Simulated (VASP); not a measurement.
# Si (P6/mmm) in VASP: single point with PBE

Aim: the single point of Si with PBE.

Everything below comes from runs of VASP 6.6.1. Logs are shortened: lines on timing, memory, paths and dates and some standing lists are left out, and cuts for length are marked.

## (1) The crystal as given

It takes space group P6/mmm (No. 191, hexagonal). Conventional cell: a = 2.559 Å, b = 2.559 Å, c = 2.661 Å, α = 90.00°, β = 90.00°, γ = 120.00°. Si (site symmetry 6/mmm) has 8 Si at 2.56 to 2.66 Å as nearest neighbours.

This isn't the form of Si at room conditions, which is diamond.

## (2) Single point, PBE

Contents of INCAR:

```
SYSTEM = Si
ALGO = Normal
EDIFF = 1E-7
ENCUT = 520
GGA = PE
ISIF = 2
ISMEAR = 0
LASPH = .TRUE.
LCHARG = .TRUE.
LELF = .TRUE.
LREAL = .FALSE.
LVHAR = .TRUE.
LWAVE = .FALSE.
NBANDS = 8
NELM = 100
PREC = Accurate
SIGMA = 0.15
```

Contents of KPOINTS:

```
k-points
0
G
  30 30 26
  0 0 0
```

Contents of POSCAR:

```
Si
1.0
    2.5594946293      0.0000000000      0.0000000000
   -1.2797473146      2.2165873698      0.0000000000
    0.0000000000      0.0000000000      2.6607113453
Si
1
Direct
    0.0000000000      0.0000000000      0.0000000000
```

Potentials or basis: VASP PAW PBE potentials, release 64 (Si).

Run with:

```
$ cat potpaw_PBE.64/Si/POTCAR > POTCAR
$ mpirun -np 1 vasp_std > vasp.out
```

OUTCAR:

```text
SYSTEM = Si
   EDIFF = 1E-7
   ENCUT = 520
   GGA = PE
   ISIF = 2
   ISMEAR = 0
   LASPH = .TRUE.
   LREAL = .FALSE.
   NELM = 100
   PREC = Accurate

 ion  position               nearest neighbor table
   1  0.000  0.000  0.000-

  LATTYP: Found a hexagonal cell.
 ALAT       =     2.5594946293
 C/A-ratio  =     1.0395455864

  Lattice vectors:

 A1 = (   2.5594946293,   0.0000000000,   0.0000000000)
 A2 = (  -1.2797473146,   2.2165873698,   0.0000000000)
 A3 = (   0.0000000000,   0.0000000000,   2.6607113453)

Analysis of symmetry for initial positions (statically):
=====================================================================
 Subroutine PRICEL returns:
 Original cell was already a primitive cell.

 Routine SETGRP: Setting up the symmetry group for a
 hexagonal supercell.

 Subroutine GETGRP returns: Found 24 space group operations
 (whereof 24 operations were pure point group operations)
 out of a pool of 24 trial point group operations.

The static configuration has the point symmetry D_6h.

Analysis of symmetry for dynamics (positions and initial velocities):
=====================================================================
 Subroutine PRICEL returns:
 Original cell was already a primitive cell.

 Routine SETGRP: Setting up the symmetry group for a
 hexagonal supercell.

 Subroutine GETGRP returns: Found 24 space group operations
 (whereof 24 operations were pure point group operations)
 out of a pool of 24 trial point group operations.

The dynamic configuration has the point symmetry D_6h.

 Subroutine INISYM returns: Found 24 space group operations
 (whereof 24 operations are pure point group operations),
 and found     1 'primitive' translations

----------------------------------------------------------------------------------------

                                     Primitive cell

  volume of cell :      15.0951

  direct lattice vectors                    reciprocal lattice vectors
     2.559494629  0.000000000  0.000000000     0.390702129  0.225571979  0.000000000
    -1.279747315  2.216587370  0.000000000     0.000000000  0.451143958  0.000000000
     0.000000000  0.000000000  2.660711345     0.000000000  0.000000000  0.375839342

  length of vectors
     2.559494629  2.559494629  2.660711345     0.451143958  0.451143958  0.375839342

  position of ions in fractional coordinates (direct lattice)
     0.000000000  0.000000000  0.000000000

  ion indices of the primitive-cell ions
   primitive index   ion index
                 1           1

----------------------------------------------------------------------------------------

 KPOINTS: k-points

Automatic generation of k-mesh.
 Grid dimensions read from file:
 generate k-points for:   30   30   26

 Generating k-lattice:

  Cartesian coordinates                     Fractional coordinates (reciprocal lattice)
     0.013023404  0.007519066  0.000000000     0.033333333  0.000000000  0.000000000
     0.000000000  0.015038132  0.000000000     0.000000000  0.033333333  0.000000000
     0.000000000  0.000000000  0.014455359     0.000000000  0.000000000  0.038461538

  Length of vectors
     0.015038132  0.015038132  0.014455359

  Shift w.r.t. Gamma in fractional coordinates (k-lattice)
     0.000000000  0.000000000  0.000000000

 Subroutine IBZKPT returns following result:
 ===========================================

 Found   1274 irreducible k-points:

 Following reciprocal coordinates:
            Coordinates               Weight
  0.000000  0.000000  0.000000      1.000000
  0.033333  0.000000  0.000000      6.000000
  0.066667  0.000000  0.000000      6.000000
  0.100000 -0.000000  0.000000      6.000000
  0.133333  0.000000  0.000000      6.000000
  0.166667 -0.000000  0.000000      6.000000
[... 16 lines left out ...]
  0.233333  0.033333  0.000000     12.000000
  0.266667  0.033333  0.000000     12.000000
 [... further k-points ...]
   k-points           NKPTS =   1274   k-points in BZ     NKDIM =   1274   number of bands    NBANDS=      8
   number of dos      NEDOS =    301   number of ions     NIONS =      1
   total plane-waves  NPLWV =   8000
   dimension x,y,z NGX =    20 NGY =   20 NGZ =   20
   dimension x,y,z NGXF=    40 NGYF=   40 NGZF=   40
   ions per type =               1
   NGX,Y,Z   is equivalent  to a cutoff of  12.99, 12.99, 12.50 a.u.
   NGXF,Y,Z  is equivalent  to a cutoff of  25.98, 25.98, 24.99 a.u.
 SYSTEM =  Si
   PREC   = accura    normal or accurate (medium, high low for compatibility)
   ISTART =      0    job   : 0-new  1-cont  2-samecut
   ICHARG =      2    charge: 1-file 2-atom 10-const
   ISPIN  =      1    spin polarized calculation?
   LNONCOLLINEAR =      F non collinear calculations
   LSORBIT =      F    spin-orbit coupling
   LASPH  =      T    aspherical Exc in radial PAW
   ENCUT  =  520.0 eV  38.22 Ry    6.18 a.u.   4.76  4.76  4.95*2*pi/ulx,y,z
   NELM   =    100;   NELMIN=  2; NELMDL= -5     # of ELM steps
   EDIFF  = 0.1E-06   stopping-criterion for ELM
   LREAL  =      F    real-space projection
   EDIFFG = 0.1E-05   stopping-criterion for IOM
   NSW    =      0    number of steps for IOM
   IBRION =     -1    ionic relax: 0-MD 1-quasi-New 2-CG
   NFREE  =      0    steps in history (QN), initial steepest desc. (CG)
   ISIF   =      2    stress and relaxation
   ISYM   =      2    0-nonsym 1-usesym 2-fastsym
   POTIM  = 0.5000    time-step for ionic-motion
   TEBEG  =    0.0;   TEEND  =   0.0 temperature during run
   PSTRESS=    0.0 pullay stress
   NELECT =       4.0000    total number of electrons
   NUPDOWN=      -1.0000    fix difference up-down
   EMIN   =  10.00;   EMAX   =-10.00  energy-range for DOS
   EFERMI =   0.00;   METHOD = LEGACY
   ISMEAR =     0;   SIGMA  =   0.15  broadening in eV -4-tet -1-fermi 0-gaus
   EFERMI_NEDOS =   21; number of points for ismear=-14 and -15
   IALGO  =     38    algorithm
   IMIX   =      4    mixing-type and parameters
     AMIX     =   0.40;   BMIX     =  1.00
     AMIX_MAG =   1.60;   BMIX_MAG =  1.00
  volume/ion in A,a.u.               =      15.10       101.87
  Fermi-wavevector in a.u.,A,eV,Ry     =   1.051516  1.987077 15.043770  1.105686
  Thomas-Fermi vector in A             =   2.186562
   LORBIT       =      0    0 simple, 1 ext, 2 COOP (PROOUT), +10 PAW based schemes
   GGA     = PE    functional components
   LHFCALC =     F    Hartree Fock is set to
   AEXX    =    0.0000 exact exchange contribution
   IVDW    =     0    specifies the selected vdW correction
   LEPSILON=     F    determine dielectric tensor
   LRPA    =     F    only Hartree local field effects (RPA)
 non-spin polarized calculation
 Gauss-broadening in eV      SIGMA  =   0.15
  energy-cutoff  :      520.00
  volume of cell :       15.10
 maximum number of plane-waves:       423
 NGX is ok and might be reduce to    20
   NGX =  9   NGY =  9   NGZ =  9

 number of electron       4.0000000 magnetization

 Free energy of the ion-electron system (eV)
  ---------------------------------------------------
  ext. energy  EPLUGINS =         0.00000000
  ---------------------------------------------------
  free energy    TOTEN  =        -5.04397733 eV

  energy without entropy =       -5.03930668  energy(sigma->0) =       -5.04164201

 E-fermi :   9.2864     XC(G=0): -10.9397

 val. band max:        9.2836741561   @ k =   0.3000   0.0000   0.0769
 cond. band min:       9.2868037327   @ k =   0.4333   0.0333   0.3846
 fundamental gap:      0.0031295766
 Fermi energy:         9.2864361830

 k-point     1 :       0.0000    0.0000    0.0000
  band No.  band energies     occupation
      1      -4.6600      2.00000
      2      14.3097      0.00000
      3      15.5599      0.00000
      4      21.2624      0.00000
      5      21.2624      0.00000
      6      22.4780      0.00000
      7      22.4780      0.00000
      8      28.0386      0.00000

 k-point     2 :       0.0333    0.0000    0.0000
  band No.  band energies     occupation
      1      -4.6272      2.00000
      2      14.3380      0.00000
      3      15.5499      0.00000
      4      20.7230      0.00000
      5      20.8605      0.00000
      6      22.6153      0.00000
      7      22.9357      0.00000
      8      28.4169      0.00000

 k-point     3 :       0.0667    0.0000    0.0000
  band No.  band energies     occupation
      1      -4.5287      2.00000
      2      14.4229      0.00000
      3      15.5031      0.00000
      4      19.6656      0.00000
      5      20.1937      0.00000
      6      22.6455      0.00000
      7      23.7698      0.00000
      8      29.3180      0.00000

 k-point     4 :       0.1000   -0.0000    0.0000
  band No.  band energies     occupation
      1      -4.3647      2.00000
      2      14.5643      0.00000
      3      15.3520      0.00000
      4      18.5453      0.00000
      5      19.5274      0.00000
      6      22.4852      0.00000
      7      24.7145      0.00000
      8      29.9964      0.00000

 k-point     5 :       0.1333    0.0000    0.0000
  band No.  band energies     occupation
      1      -4.1353      2.00000
      2      14.7620      0.00000
      3      14.9367      0.00000
      4      17.6420      0.00000
      5      18.9007      0.00000
      6      22.2419      0.00000
      7      25.7294      0.00000
      8      30.6163      0.00000
[... 177 lines left out ...]
 k-point    22 :       0.2000    0.0333    0.0000
  band No.  band energies     occupation
      1      -3.2533      2.00000
      2      12.3807      0.00000
      3      15.5219      0.00000
      4      16.3434      0.00000
      5      17.9301      0.00000
      6      22.0126      0.00000
      7      28.2390      0.00000
      8      29.5831      0.00000

 k-point    23 :       0.2333    0.0333    0.0000
  band No.  band energies     occupation
      1      -2.7977      2.00000
      2      11.1182      0.00000
      3      15.9136      0.00000
      4      16.0422      0.00000
      5      17.7980      0.00000
      6      21.9478      0.00000
      7      28.4738      0.00000
      8      29.3935      0.00000

 k-point    24 :       0.2667    0.0333    0.0000
  band No.  band energies     occupation
      1      -2.2785      2.00000
      2       9.8535      0.00000
      3      15.7476      0.00000
      4      16.3589      0.00000
      5      17.7174      0.00000
      6      22.0185      0.00000
      7      27.3747      0.00000
      8      30.4778      0.00000

 [... further k-points ...]

------------------------ aborting loop because EDIFF is reached ----------------------------------------

  FORCE on cell =-STRESS in cart. coord.  units (eV):
  Direction    XX          YY          ZZ          XY          YZ          ZX
  --------------------------------------------------------------------------------------
  -------------------------------------------------------------------------------------
  Total        0.7498386      0.7498386     -1.2378896      0.0000000      0.0000000      0.0000000
  in kB       79.5868957     79.5868957   -131.3879888      0.0000000      0.0000000      0.0000000
  external PRESSURE =       9.2619342 kB  Pullay stress =       0.0000000 kB

 VOLUME and BASIS-vectors are now :
 -----------------------------------------------------------------------------
  energy-cutoff  :      520.00
  volume of cell :       15.10
      direct lattice vectors                 reciprocal lattice vectors
     2.559494629  0.000000000  0.000000000     0.390702129  0.225571979  0.000000000
    -1.279747315  2.216587370  0.000000000     0.000000000  0.451143958  0.000000000
     0.000000000  0.000000000  2.660711345     0.000000000  0.000000000  0.375839342

 POSITION                                       TOTAL-FORCE (eV/Angst)
 -----------------------------------------------------------------------------------
      0.00000      0.00000      0.00000         0.000000      0.000000      0.000000
 -----------------------------------------------------------------------------------
    total drift:                                0.000000      0.000000      0.000000

  FREE ENERGIE OF THE ION-ELECTRON SYSTEM (eV)
  ---------------------------------------------------
  free  energy   TOTEN  =        -5.0439773329 eV

  energy  without entropy=       -5.0393066792  energy(sigma->0) =       -5.04164201
```

Run time: 39 s. Hardware: 1 thread of Intel Xeon 6975P-C (Granite Rapids), shared host; peak memory 0.23 GiB.

Results:

| Item | Value |
| --- | --- |
| Free energy | -5.0440 eV |
| Pressure | 0.9 GPa |
| Band gap on the k mesh | none (metal or under the smearing width) |

Stress tensor (GPa, compression positive):
```
  7.96   0.00   0.00
  0.00   7.96   0.00
  0.00   0.00 -13.14
```
